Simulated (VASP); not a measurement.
# Al16GeN15 (a cell with a defect) in VASP: settings compared

Al16GeN15 (a cell with a defect) is run at these levels: PBE, r2SCAN; tasks: single point.

Program: VASP 6.6.1. These are calculated values, not measurements. Logs are shortened: lines on timing, memory, paths and dates and some standing lists are left out, and cuts for length are marked.

## 1. The cell of the first run

The cell holds a defect, 32 atoms: a = 6.260 Å, b = 6.260 Å, c = 10.035 Å, α = 90.00°, β = 90.00°, γ = 120.00°.

## 2. Single point, PBE

Input file INCAR:

```
  ALGO = Normal
  EDIFF = 1E-6
  ENCUT = 520
  GGA = PE
  GGA_COMPAT = False
  ISIF = 2
  ISMEAR = 0
  ISYM = -1
  LASPH = True
  LCHARG = False
  LREAL = Auto
  LWAVE = False
  NBANDS = 90
  NELECT = 138.0
  NELM = 120
  PREC = Accurate
  SIGMA = 0.01
```

Input file KPOINTS:

```
explicit points
1
Reciprocal
  0.25000000   0.25000000   0.25000000 1
```

Input file POSCAR:

```
Al16GeN15
1.0
    6.2595139092      0.0000000618      0.0000000000
   -3.1297570081      5.4208980298      0.0000000000
    0.0000000000      0.0000000000     10.0348065900
Al N Ge
16 15 1
Direct
    0.3361064194      0.1634771379      0.2534069917
    0.1669018518      0.3319268880      0.4989475449
    0.3303419167      0.1683002555      0.7563481104
    0.1665412071      0.3323610404      1.0081358165
    0.3364181921      0.6706649510      0.2529684901
    0.1964545459      0.8483644762      0.5149832142
    0.3302134020      0.6597951824      0.7563503889
    0.1706996230      0.8344584557      0.9927765103
    0.8285430568      0.1629806117      0.2528576307
    0.6503636140      0.3021277427      0.5148908293
    0.8389049984      0.1686107085      0.7564294896
    0.6642326347      0.3281474794      0.9928762559
    0.8340160000      0.6656885400      0.2120740236
    0.6492591976      0.8496994379      0.5153088863
    0.8327508133      0.6659441714      0.7395493725
    0.6637773510      0.8351335382      0.9931852059
    0.3329804094      0.1658165543      0.4432271281
    0.1679284550      0.3313033838      0.1963708073
    0.3284110195      0.1702908174      0.9413366087
    0.1674072621      0.3309974457      0.6906177660
    0.3320948421      0.6702891455      0.4433242857
    0.1804535884      0.8371974291      0.1774913369
    0.3277421501      0.6588615878      0.9412519252
    0.1789959662      0.8370353683      0.7040180333
    0.8286331435      0.1666244585      0.4431975826
    0.6620866261      0.3190628811      0.1774900986
    0.8399221288      0.1712059677      0.9413457264
    0.6615327828      0.3195257621      0.7039916204
    0.6620040374      0.8369441835      0.1781591566
    0.8313689761      0.6674135028      0.9374717713
    0.6616698268      0.8371349415      0.7036703048
    0.8308856114      0.6677247177      0.4312121017
```

Potentials or basis: VASP PAW PBE potentials, release 64 (Al, N, Ge_d).

Command:

```
$ cat potpaw_PBE.64/Al/POTCAR potpaw_PBE.64/N/POTCAR potpaw_PBE.64/Ge_d/POTCAR > POTCAR
$ mpirun -np 1 vasp_std > vasp.out
```

OUTCAR:

```text
EDIFF = 1E-6
   ENCUT = 520
   GGA = PE
   ISIF = 2
   ISMEAR = 0
   ISYM = -1
   LASPH = True
   LREAL = Auto
   NELECT = 138.0
   NELM = 120
   PREC = Accurate

 ion  position               nearest neighbor table
   1  0.336  0.163  0.253-  17 1.91  18 1.91  26 1.92  22 1.93   2 3.07   4 3.07   9 3.08   5 3.09
                            10 3.13   6 3.13  13 3.16  13 3.16  12 3.16   8 3.17   5 3.17   9 3.18
   2  0.167  0.332  0.499-  17 1.89  25 1.92  21 1.92  20 1.92   1 3.07   9 3.08   5 3.08   6 3.13
                            10 3.13   3 3.13   7 3.14  11 3.14  14 3.14  14 3.14  10 3.15   6 3.15
   3  0.330  0.168  0.756-  19 1.86  28 1.87  24 1.87  20 1.88   6 2.98   8 2.98  10 2.98  12 2.99
                             7 3.08  11 3.08   4 3.09   2 3.13  15 3.13  15 3.13  11 3.18   7 3.18
   4  0.167  0.332  0.008-  19 1.88  18 1.89  23 1.89  27 1.89   9 3.06   5 3.07   1 3.07  11 3.09
                             7 3.09   3 3.09  12 3.13  16 3.13   8 3.13  16 3.13   8 3.13  12 3.13
   5  0.336  0.671  0.253-  22 1.91  21 1.91  29 1.92  18 1.93   4 3.07   2 3.08   9 3.08   1 3.09
                            14 3.13   6 3.15  16 3.15  13 3.16  13 3.16   8 3.16   1 3.17   9 3.18
   6  0.196  0.848  0.515-  21 1.85  17 1.87  24 1.90  32 2.15  14 2.83  10 2.84   3 2.98   7 2.99
                            15 2.99   2 3.13   1 3.13   5 3.15   2 3.15
   7  0.330  0.660  0.756-  23 1.86  24 1.86  31 1.87  20 1.90  14 2.98   8 2.99  16 2.99   6 2.99
                            11 3.07   3 3.08   4 3.09  15 3.13   2 3.14  15 3.14   3 3.18  11 3.18
   8  0.171  0.834  0.993-  22 1.85  23 1.88  19 1.89  30 1.92  13 2.86   3 2.98   7 2.99  16 3.08
                            12 3.09  15 3.13   4 3.13   4 3.13   5 3.16   1 3.17  12 3.17  16 3.18
   9  0.829  0.163  0.253-  26 1.91  25 1.91  29 1.92  18 1.93   4 3.06   2 3.08   5 3.08   1 3.08
                            14 3.14  10 3.14  16 3.15  13 3.16  13 3.16  12 3.16   1 3.18   5 3.18
  10  0.650  0.302  0.515-  25 1.85  17 1.87  28 1.90  32 2.15  14 2.83   6 2.84   3 2.98  11 2.99
                            15 3.00   2 3.13   1 3.13   9 3.14   2 3.15
  11  0.839  0.169  0.756-  27 1.86  28 1.86  31 1.87  20 1.90  14 2.98  12 2.99  16 2.99  10 2.99
                             7 3.07   3 3.08   4 3.09  15 3.13   2 3.14  15 3.14   3 3.18   7 3.18
  12  0.664  0.328  0.993-  26 1.85  27 1.88  19 1.89  30 1.92  13 2.86   3 2.99  11 2.99  16 3.08
                             8 3.09   4 3.13  15 3.13   4 3.13   9 3.16   1 3.16   8 3.17  16 3.17
  13  0.834  0.666  0.212-  29 1.89  22 1.91  26 1.91  32 2.20   8 2.86  12 2.86  16 2.87   5 3.16
                             9 3.16   9 3.16   1 3.16   5 3.16   1 3.16
  14  0.649  0.850  0.515-  25 1.87  21 1.87  31 1.90  32 2.14  10 2.83   6 2.83   7 2.98  11 2.98
                            15 3.00   5 3.13   9 3.14   2 3.14   2 3.14
  15  0.833  0.666  0.740-  31 1.89  24 1.91  28 1.91  30 1.99   6 2.99  10 3.00  14 3.00  32 3.09
                             7 3.13  11 3.13   8 3.13  12 3.13   3 3.13   3 3.13  16 3.14  11 3.14
  16  0.664  0.835  0.993-  29 1.86  27 1.90  23 1.90  30 1.90  13 2.87  11 2.99   7 2.99   8 3.08
                            12 3.08   4 3.13   4 3.13  15 3.14   5 3.15   9 3.15  12 3.17   8 3.18
  17  0.333  0.166  0.443-  10 1.87   6 1.87   2 1.89   1 1.91
  18  0.168  0.331  0.196-   4 1.89   1 1.91   9 1.93   5 1.93
  19  0.328  0.170  0.941-   3 1.86   4 1.88   8 1.89  12 1.89
  20  0.167  0.331  0.691-   3 1.88  11 1.90   7 1.90   2 1.92
  21  0.332  0.670  0.443-   6 1.85  14 1.87   5 1.91   2 1.92
  22  0.180  0.837  0.177-   8 1.85   5 1.91  13 1.91   1 1.93
  23  0.328  0.659  0.941-   7 1.86   8 1.88   4 1.89  16 1.90
  24  0.179  0.837  0.704-   7 1.86   3 1.87   6 1.90  15 1.91
  25  0.829  0.167  0.443-  10 1.85  14 1.87   9 1.91   2 1.92
  26  0.662  0.319  0.177-  12 1.85   9 1.91  13 1.91   1 1.92
  27  0.840  0.171  0.941-  11 1.86  12 1.88   4 1.89  16 1.90
  28  0.662  0.320  0.704-  11 1.86   3 1.87  10 1.90  15 1.91
  29  0.662  0.837  0.178-  16 1.86  13 1.89   5 1.92   9 1.92
  30  0.831  0.667  0.937-  16 1.90  12 1.92   8 1.92  15 1.99
  31  0.662  0.837  0.704-   7 1.87  11 1.87  15 1.89  14 1.90
  32  0.831  0.668  0.431-  14 2.14  10 2.15   6 2.15  13 2.20  15 3.09

IMPORTANT INFORMATION: All symmetrisations will be switched off!
NOSYMM: (Re-)initialisation of all symmetry stuff for point group C_1.

----------------------------------------------------------------------------------------

                                     Primitive cell

  volume of cell :     340.5029

  direct lattice vectors                    reciprocal lattice vectors
     6.259513909  0.000000062  0.000000000     0.159756813  0.092235641  0.000000000
    -3.129757008  5.420898030  0.000000000    -0.000000002  0.184471279  0.000000000
     0.000000000  0.000000000 10.034806590     0.000000000  0.000000000  0.099653141

  length of vectors
     6.259513909  6.259513909 10.034806590     0.184471279  0.184471279  0.099653141

  position of ions in fractional coordinates (direct lattice)
     0.336106419  0.163477138  0.253406992
     0.166901852  0.331926888  0.498947545
     0.330341917  0.168300256  0.756348110
     0.166541207  0.332361040  0.008135817
     0.336418192  0.670664951  0.252968490
     0.196454546  0.848364476  0.514983214
[... 24 lines left out ...]
     0.661669827  0.837134941  0.703670305
     0.830885611  0.667724718  0.431212102

  ion indices of the primitive-cell ions
   primitive index   ion index
                 1           1
                 2           2
                 3           3
                 4           4
                 5           5
                 6           6
[... 24 lines left out ...]
                31          31
                32          32

----------------------------------------------------------------------------------------

 KPOINTS: explicit points

Read explicit list of k-points.

 Found      1 k-points:

 Following reciprocal coordinates:
            Coordinates               Weight
  0.250000  0.250000  0.250000      1.000000
   k-points           NKPTS =      1   k-points in BZ     NKDIM =      1   number of bands    NBANDS=     90
   number of dos      NEDOS =    301   number of ions     NIONS =     32
   total plane-waves  NPLWV = 184320
   dimension x,y,z NGX =    48 NGY =   48 NGZ =   80
   dimension x,y,z NGXF=    96 NGYF=   96 NGZF=  160
   ions per type =              16  15   1
   NGX,Y,Z   is equivalent  to a cutoff of  12.75, 12.75, 13.25 a.u.
   NGXF,Y,Z  is equivalent  to a cutoff of  25.50, 25.50, 26.51 a.u.
 SYSTEM =  unknown system
   PREC   = accura    normal or accurate (medium, high low for compatibility)
   ISTART =      0    job   : 0-new  1-cont  2-samecut
   ICHARG =      2    charge: 1-file 2-atom 10-const
   ISPIN  =      1    spin polarized calculation?
   LNONCOLLINEAR =      F non collinear calculations
   LSORBIT =      F    spin-orbit coupling
   LASPH  =      T    aspherical Exc in radial PAW
   ENCUT  =  520.0 eV  38.22 Ry    6.18 a.u.  11.64 11.64 18.66*2*pi/ulx,y,z
   NELM   =    120;   NELMIN=  2; NELMDL= -5     # of ELM steps
   EDIFF  = 0.1E-05   stopping-criterion for ELM
   LREAL  =      T    real-space projection
   EDIFFG = 0.1E-04   stopping-criterion for IOM
   NSW    =      0    number of steps for IOM
   IBRION =     -1    ionic relax: 0-MD 1-quasi-New 2-CG
   NFREE  =      0    steps in history (QN), initial steepest desc. (CG)
   ISIF   =      2    stress and relaxation
   ISYM   =     -1    0-nonsym 1-usesym 2-fastsym
   POTIM  = 0.5000    time-step for ionic-motion
   TEBEG  =    0.0;   TEEND  =   0.0 temperature during run
   PSTRESS=    0.0 pullay stress
   NELECT =     138.0000    total number of electrons
   NUPDOWN=      -1.0000    fix difference up-down
   EMIN   =  10.00;   EMAX   =-10.00  energy-range for DOS
   EFERMI =   0.00;   METHOD = LEGACY
   ISMEAR =     0;   SIGMA  =   0.01  broadening in eV -4-tet -1-fermi 0-gaus
   EFERMI_NEDOS =   21; number of points for ismear=-14 and -15
   IALGO  =     38    algorithm
   IMIX   =      4    mixing-type and parameters
     AMIX     =   0.40;   BMIX     =  1.00
     AMIX_MAG =   1.60;   BMIX_MAG =  1.00
  volume/ion in A,a.u.               =      10.64        71.81
  Fermi-wavevector in a.u.,A,eV,Ry     =   1.211512  2.289425 19.970092  1.467760
  Thomas-Fermi vector in A             =   2.347025
   LORBIT       =      0    0 simple, 1 ext, 2 COOP (PROOUT), +10 PAW based schemes
   GGA     = PE    functional components
   LHFCALC =     F    Hartree Fock is set to
   AEXX    =    0.0000 exact exchange contribution
   IVDW    =     0    specifies the selected vdW correction
   LEPSILON=     F    determine dielectric tensor
   LRPA    =     F    only Hartree local field effects (RPA)
 non-spin polarized calculation
 Gauss-broadening in eV      SIGMA  =   0.01
  energy-cutoff  :      520.00
  volume of cell :      340.50
 maximum number of plane-waves:      9148
 NGX is ok and might be reduce to    48
   NGX = 23   NGY = 23   NGZ = 37

 number of electron     137.9999986 magnetization

 Free energy of the ion-electron system (eV)
  ---------------------------------------------------
  ext. energy  EPLUGINS =         0.00000000
  ---------------------------------------------------
  free energy    TOTEN  =      -220.13575909 eV

  energy without entropy =     -220.13575909  energy(sigma->0) =     -220.13575909

 E-fermi :   8.4910     XC(G=0): -11.0373

 val. band max:        8.3766727176   @ k =   0.2500   0.2500   0.2500
 cond. band min:      10.9516922102   @ k =   0.2500   0.2500   0.2500
 fundamental gap:      2.5750194926
 Fermi energy:         8.4909915847

 k-point     1 :       0.2500    0.2500    0.2500
  band No.  band energies     occupation
      1     -13.5545      2.00000
      2     -13.5492      2.00000
      3     -13.5442      2.00000
      4     -13.4958      2.00000
      5     -13.4839      2.00000
      6      -8.5981      2.00000
[... 73 lines left out ...]
     80      13.2843      0.00000
     81      13.3502      0.00000
 [bands above 81 left out]

------------------------ aborting loop because EDIFF is reached ----------------------------------------

  FORCE on cell =-STRESS in cart. coord.  units (eV):
  Direction    XX          YY          ZZ          XY          YZ          ZX
  --------------------------------------------------------------------------------------
  -------------------------------------------------------------------------------------
  Total       37.1590102     26.1786235     40.2148456     -9.4821906      0.4832364      0.0479628
  in kB      174.8452605    123.1789600    189.2239624    -44.6167987      2.2737847      0.2256808
  external PRESSURE =     162.4160610 kB  Pullay stress =       0.0000000 kB

 VOLUME and BASIS-vectors are now :
 -----------------------------------------------------------------------------
  energy-cutoff  :      520.00
  volume of cell :      340.50
      direct lattice vectors                 reciprocal lattice vectors
     6.259513909  0.000000062  0.000000000     0.159756813  0.092235641  0.000000000
    -3.129757008  5.420898030  0.000000000    -0.000000002  0.184471279  0.000000000
     0.000000000  0.000000000 10.034806590     0.000000000  0.000000000  0.099653141

 POSITION                                       TOTAL-FORCE (eV/Angst)
 -----------------------------------------------------------------------------------
      1.59222      0.88619      2.54289        -0.004738     -0.008019     -0.000450
      0.00587      1.79934      5.00684         0.002273     -0.000739      0.000432
      1.54104      0.91234      7.58981        -0.005119      0.001034      0.010113
      0.00226      1.80170      0.08164         0.000776      0.002394      0.001489
      0.00680      3.63561      2.53849        -0.011338      0.002989      0.006517
     -1.42546      4.59890      5.16776        -0.013002      0.002112      0.004749
[... 24 lines left out ...]
      1.52170      4.53802      7.06120         0.004742      0.001773     -0.008459
      3.11112      3.61967      4.32713         0.005866      0.004781     -0.032867
 -----------------------------------------------------------------------------------
    total drift:                               -0.001252     -0.002598      0.020557

  FREE ENERGIE OF THE ION-ELECTRON SYSTEM (eV)
  ---------------------------------------------------
  free  energy   TOTEN  =      -220.1357590921 eV

  energy  without entropy=     -220.1357590921  energy(sigma->0) =     -220.13575909
```

Wall time 76 s (1 thread of Intel Xeon Platinum 8488C (Sapphire Rapids), shared host); peak memory 0.42 GiB.

What came out:

```
Free energy   : -220.1358 eV
Largest force : 0.034 eV/Å
```

Forces in eV/Å, atoms in the order of the input:
```
Al  -0.005 -0.008  0.000
Al   0.002 -0.001  0.000
Al  -0.005  0.001  0.010
Al   0.001  0.002  0.001
Al  -0.011  0.003  0.007
Al  -0.013  0.002  0.005
Al   0.001 -0.003  0.005
Al   0.005 -0.001  0.008
Al  -0.012 -0.003  0.007
Al   0.003  0.013  0.014
Al   0.003 -0.005  0.004
Al   0.004  0.004 -0.003
Al  -0.013 -0.010  0.023
Al   0.011 -0.011  0.003
Al  -0.002  0.001 -0.011
Al   0.001  0.001  0.005
N    0.002  0.002 -0.007
N    0.006  0.000 -0.003
N    0.000 -0.004 -0.007
N    0.002  0.001 -0.005
N    0.005 -0.005  0.006
N    0.010  0.003  0.003
N   -0.003  0.001 -0.014
N   -0.004 -0.001 -0.012
N   -0.002 -0.001  0.003
N    0.006  0.001  0.008
N   -0.003 -0.002 -0.010
N   -0.001  0.008 -0.012
N    0.006  0.005  0.002
N   -0.003 -0.002  0.013
N    0.005  0.002 -0.008
Ge   0.006  0.005 -0.033
```

Caveat: the cell carries a net charge on a neutralising background, which shifts energy and pressure; the cell is charged against a uniform background, so pressure and absolute levels hang on convention.

[end of part 1 of 3]
